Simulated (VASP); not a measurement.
# Ta3Sb (Pm-3n) in VASP: notebook

Runs on Ta3Sb. Level: r2SCAN. Tasks: single point.

All numbers are computed with VASP 6.6.1; they aren't measurements. Logs are shortened: lines on timing, memory, paths and dates and some standing lists are left out, and cuts for length are marked.

## (1) The cell of the first run

It takes space group Pm-3n (No. 223, cubic). Conventional cell: a = 5.121 Å, b = 5.121 Å, c = 5.121 Å, α = 90.00°, β = 90.00°, γ = 90.00°. Within 3.4 Å of Ta (site symmetry -4m2) lie 10 Ta at 2.56 to 3.14 Å and 4 Sb at 2.86 Å. Sb (site symmetry m-3) has 12 Ta at 2.86 Å within 3.8 Å.

## (2) Single point, r2SCAN

POSCAR

```
Ta3Sb
1.0
    5.1206801700      0.0000000000      0.0000000000
    0.0000000000      5.1206801700      0.0000000000
    0.0000000000      0.0000000000      5.1206801700
Ta Sb
6 2
Direct
    0.2500000000      0.0000000000      0.5000000000
    0.5000000000      0.7500000000      0.0000000000
    0.7500000000      0.0000000000      0.5000000000
    0.5000000000      0.2500000000      0.0000000000
    0.0000000000      0.5000000000      0.7500000000
    0.0000000000      0.5000000000      0.2500000000
    0.0000000000      0.0000000000      0.0000000000
    0.5000000000      0.5000000000      0.5000000000
```

INCAR.step1

```
  ALGO = Normal
  EDIFF = 1E-4
  ENCUT = 520
  GGA = PE
  ISMEAR = -1
  LASPH = True
  LCHARG = False
  LREAL = False
  LWAVE = True
  NBANDS = 48
  NELM = 80
  PREC = Accurate
  SIGMA = 0.1
```

INCAR.step2

```
  ALGO = Normal
  EDIFF = 1E-6
  ENCUT = 520
  ISIF = 2
  ISMEAR = -1
  ISTART = 1
  LASPH = True
  LCHARG = True
  LELF = True
  LMIXTAU = True
  LREAL = False
  LVHAR = True
  LWAVE = False
  METAGGA = R2SCAN
  NBANDS = 48
  NELM = 80
  PREC = Accurate
  SIGMA = 0.1
```

KPOINTS

```
k-points
0
Gamma
  5 5 5
```

Potentials or basis: VASP PAW PBE potentials, release 64 (Ta_pv, Sb).

On the command line:

```sh
cat potpaw_PBE.64/Ta_pv/POTCAR potpaw_PBE.64/Sb/POTCAR > POTCAR
cp INCAR.step1 INCAR
mpirun -np 1 vasp_std > vasp.out
cp INCAR.step2 INCAR
mpirun -np 1 vasp_std > vasp.out
```

OUTCAR:

```text
EDIFF = 1E-6
   ENCUT = 520
   ISIF = 2
   ISMEAR = -1
   ISTART = 1
   LASPH = True
   LREAL = False
   METAGGA = R2SCAN
   NELM = 80
   PREC = Accurate

 ion  position               nearest neighbor table
   1  0.250  0.000  0.500-   3 2.56   3 2.56   8 2.86   7 2.86   8 2.86   7 2.86   4 3.14   2 3.14
                             4 3.14   2 3.14   5 3.14   6 3.14   6 3.14   5 3.14
   2  0.500  0.750  0.000-   4 2.56   4 2.56   8 2.86   8 2.86   7 2.86   7 2.86   3 3.14   3 3.14
                             1 3.14   1 3.14   6 3.14   5 3.14   6 3.14   5 3.14
   3  0.750  0.000  0.500-   1 2.56   1 2.56   8 2.86   7 2.86   8 2.86   7 2.86   4 3.14   2 3.14
                             4 3.14   2 3.14   5 3.14   6 3.14   6 3.14   5 3.14
   4  0.500  0.250  0.000-   2 2.56   2 2.56   8 2.86   8 2.86   7 2.86   7 2.86   3 3.14   1 3.14
                             3 3.14   1 3.14   6 3.14   5 3.14   6 3.14   5 3.14
   5  0.000  0.500  0.750-   6 2.56   6 2.56   8 2.86   7 2.86   7 2.86   8 2.86   3 3.14   4 3.14
                             1 3.14   3 3.14   1 3.14   2 3.14   4 3.14   2 3.14
   6  0.000  0.500  0.250-   5 2.56   5 2.56   8 2.86   7 2.86   7 2.86   8 2.86   3 3.14   4 3.14
                             1 3.14   3 3.14   1 3.14   2 3.14   4 3.14   2 3.14
   7  0.000  0.000  0.000-   1 2.86   2 2.86   3 2.86   4 2.86   5 2.86   6 2.86   1 2.86   3 2.86
                             5 2.86   6 2.86   2 2.86   4 2.86
   8  0.500  0.500  0.500-   1 2.86   2 2.86   3 2.86   4 2.86   5 2.86   6 2.86   2 2.86   4 2.86
                             1 2.86   3 2.86   5 2.86   6 2.86

  LATTYP: Found a simple cubic cell.
 ALAT       =     5.1206801700

  Lattice vectors:

 A1 = (   5.1206801700,   0.0000000000,   0.0000000000)
 A2 = (   0.0000000000,   5.1206801700,   0.0000000000)
 A3 = (   0.0000000000,   0.0000000000,   5.1206801700)

Analysis of symmetry for initial positions (statically):
=====================================================================
 Subroutine PRICEL returns:
 Original cell was already a primitive cell.

 Routine SETGRP: Setting up the symmetry group for a
 simple cubic supercell.

 Subroutine GETGRP returns: Found 48 space group operations
 (whereof 24 operations were pure point group operations)
 out of a pool of 48 trial point group operations.

The static configuration has the point symmetry T_h .
 The point group associated with its full space group is O_h .

Analysis of symmetry for dynamics (positions and initial velocities):
=====================================================================
 Subroutine PRICEL returns:
 Original cell was already a primitive cell.

 Routine SETGRP: Setting up the symmetry group for a
 simple cubic supercell.

 Subroutine GETGRP returns: Found 48 space group operations
 (whereof 24 operations were pure point group operations)
 out of a pool of 48 trial point group operations.

The dynamic configuration has the point symmetry T_h .
 The point group associated with its full space group is O_h .

 Subroutine INISYM returns: Found 48 space group operations
 (whereof 24 operations are pure point group operations),
 and found     1 'primitive' translations

----------------------------------------------------------------------------------------

                                     Primitive cell

  volume of cell :     134.2712

  direct lattice vectors                    reciprocal lattice vectors
     5.120680170  0.000000000  0.000000000     0.195286557  0.000000000  0.000000000
     0.000000000  5.120680170  0.000000000     0.000000000  0.195286557  0.000000000
     0.000000000  0.000000000  5.120680170     0.000000000  0.000000000  0.195286557

  length of vectors
     5.120680170  5.120680170  5.120680170     0.195286557  0.195286557  0.195286557

  position of ions in fractional coordinates (direct lattice)
     0.250000000  0.000000000  0.500000000
     0.500000000  0.750000000  0.000000000
     0.750000000  0.000000000  0.500000000
     0.500000000  0.250000000  0.000000000
     0.000000000  0.500000000  0.750000000
     0.000000000  0.500000000  0.250000000
     0.000000000  0.000000000  0.000000000
     0.500000000  0.500000000  0.500000000

  ion indices of the primitive-cell ions
   primitive index   ion index
                 1           1
                 2           2
                 3           3
                 4           4
                 5           5
                 6           6
                 7           7
                 8           8

----------------------------------------------------------------------------------------

 KPOINTS: k-points

Automatic generation of k-mesh.
 Grid dimensions read from file:
 generate k-points for:    5    5    5

 Generating k-lattice:

  Cartesian coordinates                     Fractional coordinates (reciprocal lattice)
     0.039057311  0.000000000  0.000000000     0.200000000  0.000000000  0.000000000
     0.000000000  0.039057311  0.000000000     0.000000000  0.200000000  0.000000000
     0.000000000  0.000000000  0.039057311     0.000000000  0.000000000  0.200000000

  Length of vectors
     0.039057311  0.039057311  0.039057311

  Shift w.r.t. Gamma in fractional coordinates (k-lattice)
     0.000000000  0.000000000  0.000000000

 Subroutine IBZKPT returns following result:
 ===========================================

 Found     10 irreducible k-points:

 Following reciprocal coordinates:
            Coordinates               Weight
  0.000000  0.000000  0.000000      1.000000
  0.200000  0.000000  0.000000      6.000000
  0.400000  0.000000  0.000000      6.000000
  0.200000  0.200000  0.000000     12.000000
  0.400000  0.200000  0.000000     24.000000
  0.400000  0.400000  0.000000     12.000000
  0.200000  0.200000  0.200000      8.000000
  0.400000  0.200000  0.200000     24.000000
  0.400000  0.400000  0.200000     24.000000
  0.400000  0.400000  0.400000      8.000000
   k-points           NKPTS =     10   k-points in BZ     NKDIM =     10   number of bands    NBANDS=     48
   number of dos      NEDOS =    301   number of ions     NIONS =      8
   total plane-waves  NPLWV =  64000
   dimension x,y,z NGX =    40 NGY =   40 NGZ =   40
   dimension x,y,z NGXF=    80 NGYF=   80 NGZF=   80
   ions per type =               6   2
   NGX,Y,Z   is equivalent  to a cutoff of  12.99, 12.99, 12.99 a.u.
   NGXF,Y,Z  is equivalent  to a cutoff of  25.97, 25.97, 25.97 a.u.
 SYSTEM =  unknown system
   PREC   = accura    normal or accurate (medium, high low for compatibility)
   ISTART =      1    job   : 0-new  1-cont  2-samecut
   ICHARG =      0    charge: 1-file 2-atom 10-const
   ISPIN  =      1    spin polarized calculation?
   LNONCOLLINEAR =      F non collinear calculations
   LSORBIT =      F    spin-orbit coupling
   LASPH  =      T    aspherical Exc in radial PAW
   ENCUT  =  520.0 eV  38.22 Ry    6.18 a.u.   9.52  9.52  9.52*2*pi/ulx,y,z
   NELM   =     80;   NELMIN=  2; NELMDL=  0     # of ELM steps
   EDIFF  = 0.1E-05   stopping-criterion for ELM
   LREAL  =      F    real-space projection
   EDIFFG = 0.1E-04   stopping-criterion for IOM
   NSW    =      0    number of steps for IOM
   IBRION =     -1    ionic relax: 0-MD 1-quasi-New 2-CG
   NFREE  =      0    steps in history (QN), initial steepest desc. (CG)
   ISIF   =      2    stress and relaxation
   ISYM   =      2    0-nonsym 1-usesym 2-fastsym
   POTIM  = 0.5000    time-step for ionic-motion
   TEBEG  =    0.0;   TEEND  =   0.0 temperature during run
   PSTRESS=    0.0 pullay stress
   NELECT =      76.0000    total number of electrons
   NUPDOWN=      -1.0000    fix difference up-down
   EMIN   =  10.00;   EMAX   =-10.00  energy-range for DOS
   EFERMI =   0.00;   METHOD = LEGACY
   ISMEAR =    -1;   SIGMA  =   0.10  broadening in eV -4-tet -1-fermi 0-gaus
   EFERMI_NEDOS =   21; number of points for ismear=-14 and -15
   IALGO  =     38    algorithm
   IMIX   =      4    mixing-type and parameters
     AMIX     =   0.40;   BMIX     =  1.00
     AMIX_MAG =   1.60;   BMIX_MAG =  1.00
  volume/ion in A,a.u.               =      16.78       113.26
  Fermi-wavevector in a.u.,A,eV,Ry     =   1.354207  2.559080 24.951405  1.833877
  Thomas-Fermi vector in A             =   2.481398
   LORBIT       =      0    0 simple, 1 ext, 2 COOP (PROOUT), +10 PAW based schemes
   METAGGA = R2SCAN    functional components
   LHFCALC =     F    Hartree Fock is set to
   AEXX    =    0.0000 exact exchange contribution
   IVDW    =     0    specifies the selected vdW correction
   LEPSILON=     F    determine dielectric tensor
   LRPA    =     F    only Hartree local field effects (RPA)
 non-spin polarized calculation
  energy-cutoff  :      520.00
  volume of cell :      134.27
 maximum number of plane-waves:      3695
 NGX is ok and might be reduce to    40
   NGX = 19   NGY = 19   NGZ = 19

 number of electron      76.0000015 magnetization

 Free energy of the ion-electron system (eV)
  ---------------------------------------------------
  ext. energy  EPLUGINS =         0.00000000
  ---------------------------------------------------
  free energy    TOTEN  =      -343.36205415 eV

  energy without entropy =     -343.26579488  energy(sigma->0) =     -343.31392451

 E-fermi :   8.7157     XC(G=0): -13.9217

 val. band max:        8.6666975009   @ k =   0.4000   0.4000   0.2000
 cond. band min:       8.7618273351   @ k =   0.4000   0.4000   0.0000
 fundamental gap:      0.0951298342
 Fermi energy:         8.7156597360

 k-point     1 :       0.0000    0.0000    0.0000
  band No.  band energies     occupation
      1     -27.5802      2.00000
      2     -27.5802      2.00000
      3     -27.4046      2.00000
      4     -26.7961      2.00000
      5     -26.7961      2.00000
      6     -26.7961      2.00000
[... 40 lines left out ...]
     47      13.6624      0.00000
     48      13.6632      0.00000
[... 457 lines left out ...]
     47      12.2209      0.00000
     48      12.4437      0.00000

------------------------ aborting loop because EDIFF is reached ----------------------------------------

  FORCE on cell =-STRESS in cart. coord.  units (eV):
  Direction    XX          YY          ZZ          XY          YZ          ZX
  --------------------------------------------------------------------------------------
  -------------------------------------------------------------------------------------
  Total       18.2135245     18.2135245     18.2135245      0.0000000      0.0000000      0.0000000
  in kB      217.3309721    217.3309721    217.3309721      0.0000000      0.0000000      0.0000000
  external PRESSURE =     217.3309721 kB  Pullay stress =       0.0000000 kB

 VOLUME and BASIS-vectors are now :
 -----------------------------------------------------------------------------
  energy-cutoff  :      520.00
  volume of cell :      134.27
      direct lattice vectors                 reciprocal lattice vectors
     5.120680170  0.000000000  0.000000000     0.195286557  0.000000000  0.000000000
     0.000000000  5.120680170  0.000000000     0.000000000  0.195286557  0.000000000
     0.000000000  0.000000000  5.120680170     0.000000000  0.000000000  0.195286557

 POSITION                                       TOTAL-FORCE (eV/Angst)
 -----------------------------------------------------------------------------------
      1.28017      0.00000      2.56034         0.000000      0.000000     -0.000000
      2.56034      3.84051      0.00000         0.000000     -0.000000     -0.000000
      3.84051      0.00000      2.56034        -0.000000      0.000000      0.000000
      2.56034      1.28017      0.00000         0.000000     -0.000000      0.000000
      0.00000      2.56034      3.84051         0.000000     -0.000000     -0.000000
      0.00000      2.56034      1.28017        -0.000000     -0.000000      0.000000
      0.00000      0.00000      0.00000        -0.000000     -0.000000      0.000000
      2.56034      2.56034      2.56034        -0.000000     -0.000000      0.000000
 -----------------------------------------------------------------------------------
    total drift:                               -0.000000     -0.000000      0.000000

  FREE ENERGIE OF THE ION-ELECTRON SYSTEM (eV)
  ---------------------------------------------------
  free  energy   TOTEN  =      -343.3620541481 eV

  energy  without entropy=     -343.2657948766  energy(sigma->0) =     -343.31392451
```

It took 4.2 min on 1 thread of Oxide Virtual Turin-like, shared host; peak memory 0.24 GiB.

What came out:

* Free energy: -343.3621 eV
* Pressure: 21.7 GPa
* Band gap on the k mesh: zero (bands 38 and 39 overlap by 0.15 eV)

Levels at points of the mesh, in eV from the Fermi level:
```tsv
k point	band 35	band 36	band 37	band 38	band 39	band 40	band 41	band 42
(0.00, 0.00, 0.00)	-1.35	-1.35	-0.38	-0.38	0.70	3.16	3.16	3.16
```

Caveat: the cell stands under pressure; the PAW data sets were made with another functional, which shifts forces and pressure a little; spin-orbit coupling is left out, which moves the levels of the heavy elements.

## (3) Single point, r2SCAN

This run uses another cell than the first one, of 17.27 Å³/atom.

POSCAR, as its differences from that of step 2:

```diff
@@ -2,5 +2,5 @@
 1.0
-    5.1206801700      0.0000000000      0.0000000000
-    0.0000000000      5.1206801700      0.0000000000
-    0.0000000000      0.0000000000      5.1206801700
+    5.1696848717      0.0000000000      0.0000000000
+    0.0000000000      5.1696848717      0.0000000000
+    0.0000000000      0.0000000000      5.1696848717
 Ta Sb
```

INCAR.step1

```
SYSTEM = Ta3Sb
PREC = Accurate
ENCUT = 520
ISMEAR = -1
SIGMA = 0.1
LREAL = .False.
LASPH = .True.
NELM = 60
NBANDS = 48
GGA = PE
ALGO = Normal
EDIFF = 1E-4
LWAVE = .True.
LCHARG = .False.
```

INCAR.step2

```
SYSTEM = Ta3Sb
PREC = Accurate
ENCUT = 520
EDIFF = 1E-7
ISMEAR = -1
SIGMA = 0.1
LREAL = .False.
LASPH = .True.
NELM = 60
ALGO = Normal
ISIF = 2
LWAVE = .False.
LCHARG = .False.
METAGGA = R2SCAN
LMIXTAU = .True.
NBANDS = 48
ISTART = 1
```

KPOINTS

```
Automatic mesh
0
Gamma
  5 5 5
  0 0 0
```

Potentials or basis: VASP PAW PBE potentials, release 64 (Ta_pv, Sb).

On the command line:

```sh
cat potpaw_PBE.64/Ta_pv/POTCAR potpaw_PBE.64/Sb/POTCAR > POTCAR
cp INCAR.step1 INCAR
mpirun -np 1 vasp_std > vasp.out
cp INCAR.step2 INCAR
mpirun -np 1 vasp_std > vasp.out
```

Run time: 5.1 min. Hardware: 1 thread of Oxide Virtual Turin-like, shared host; peak memory 0.24 GiB.

The run converged. Its results:

```yaml
Free_energy: -343.7946 eV
Pressure: 14.0 GPa
Band_gap_on_the_k_mesh: zero (bands 38 and 39 overlap by 0.11 eV)
```

Levels at points of the mesh, in eV from the Fermi level:
| k point | band 34 | band 35 | band 36 | band 37 | band 38 | band 39 | band 40 | band 41 | band 42 | band 43 |
| --- | --- | --- | --- | --- | --- | --- | --- | --- | --- | --- |
| (0.00, 0.00, 0.00) | -1.31 | -1.31 | -1.31 | -0.38 | -0.38 | 0.55 | 3.08 | 3.08 | 3.08 | 3.15 |

Caveat: the cell stands under pressure; the PAW data sets were made with another functional, which shifts forces and pressure a little; spin-orbit coupling is left out, which moves the levels of the heavy elements.

[end of part 1 of 2]

The gap in the log of VASP goes by the Fermi energy; the results here count the filled bands.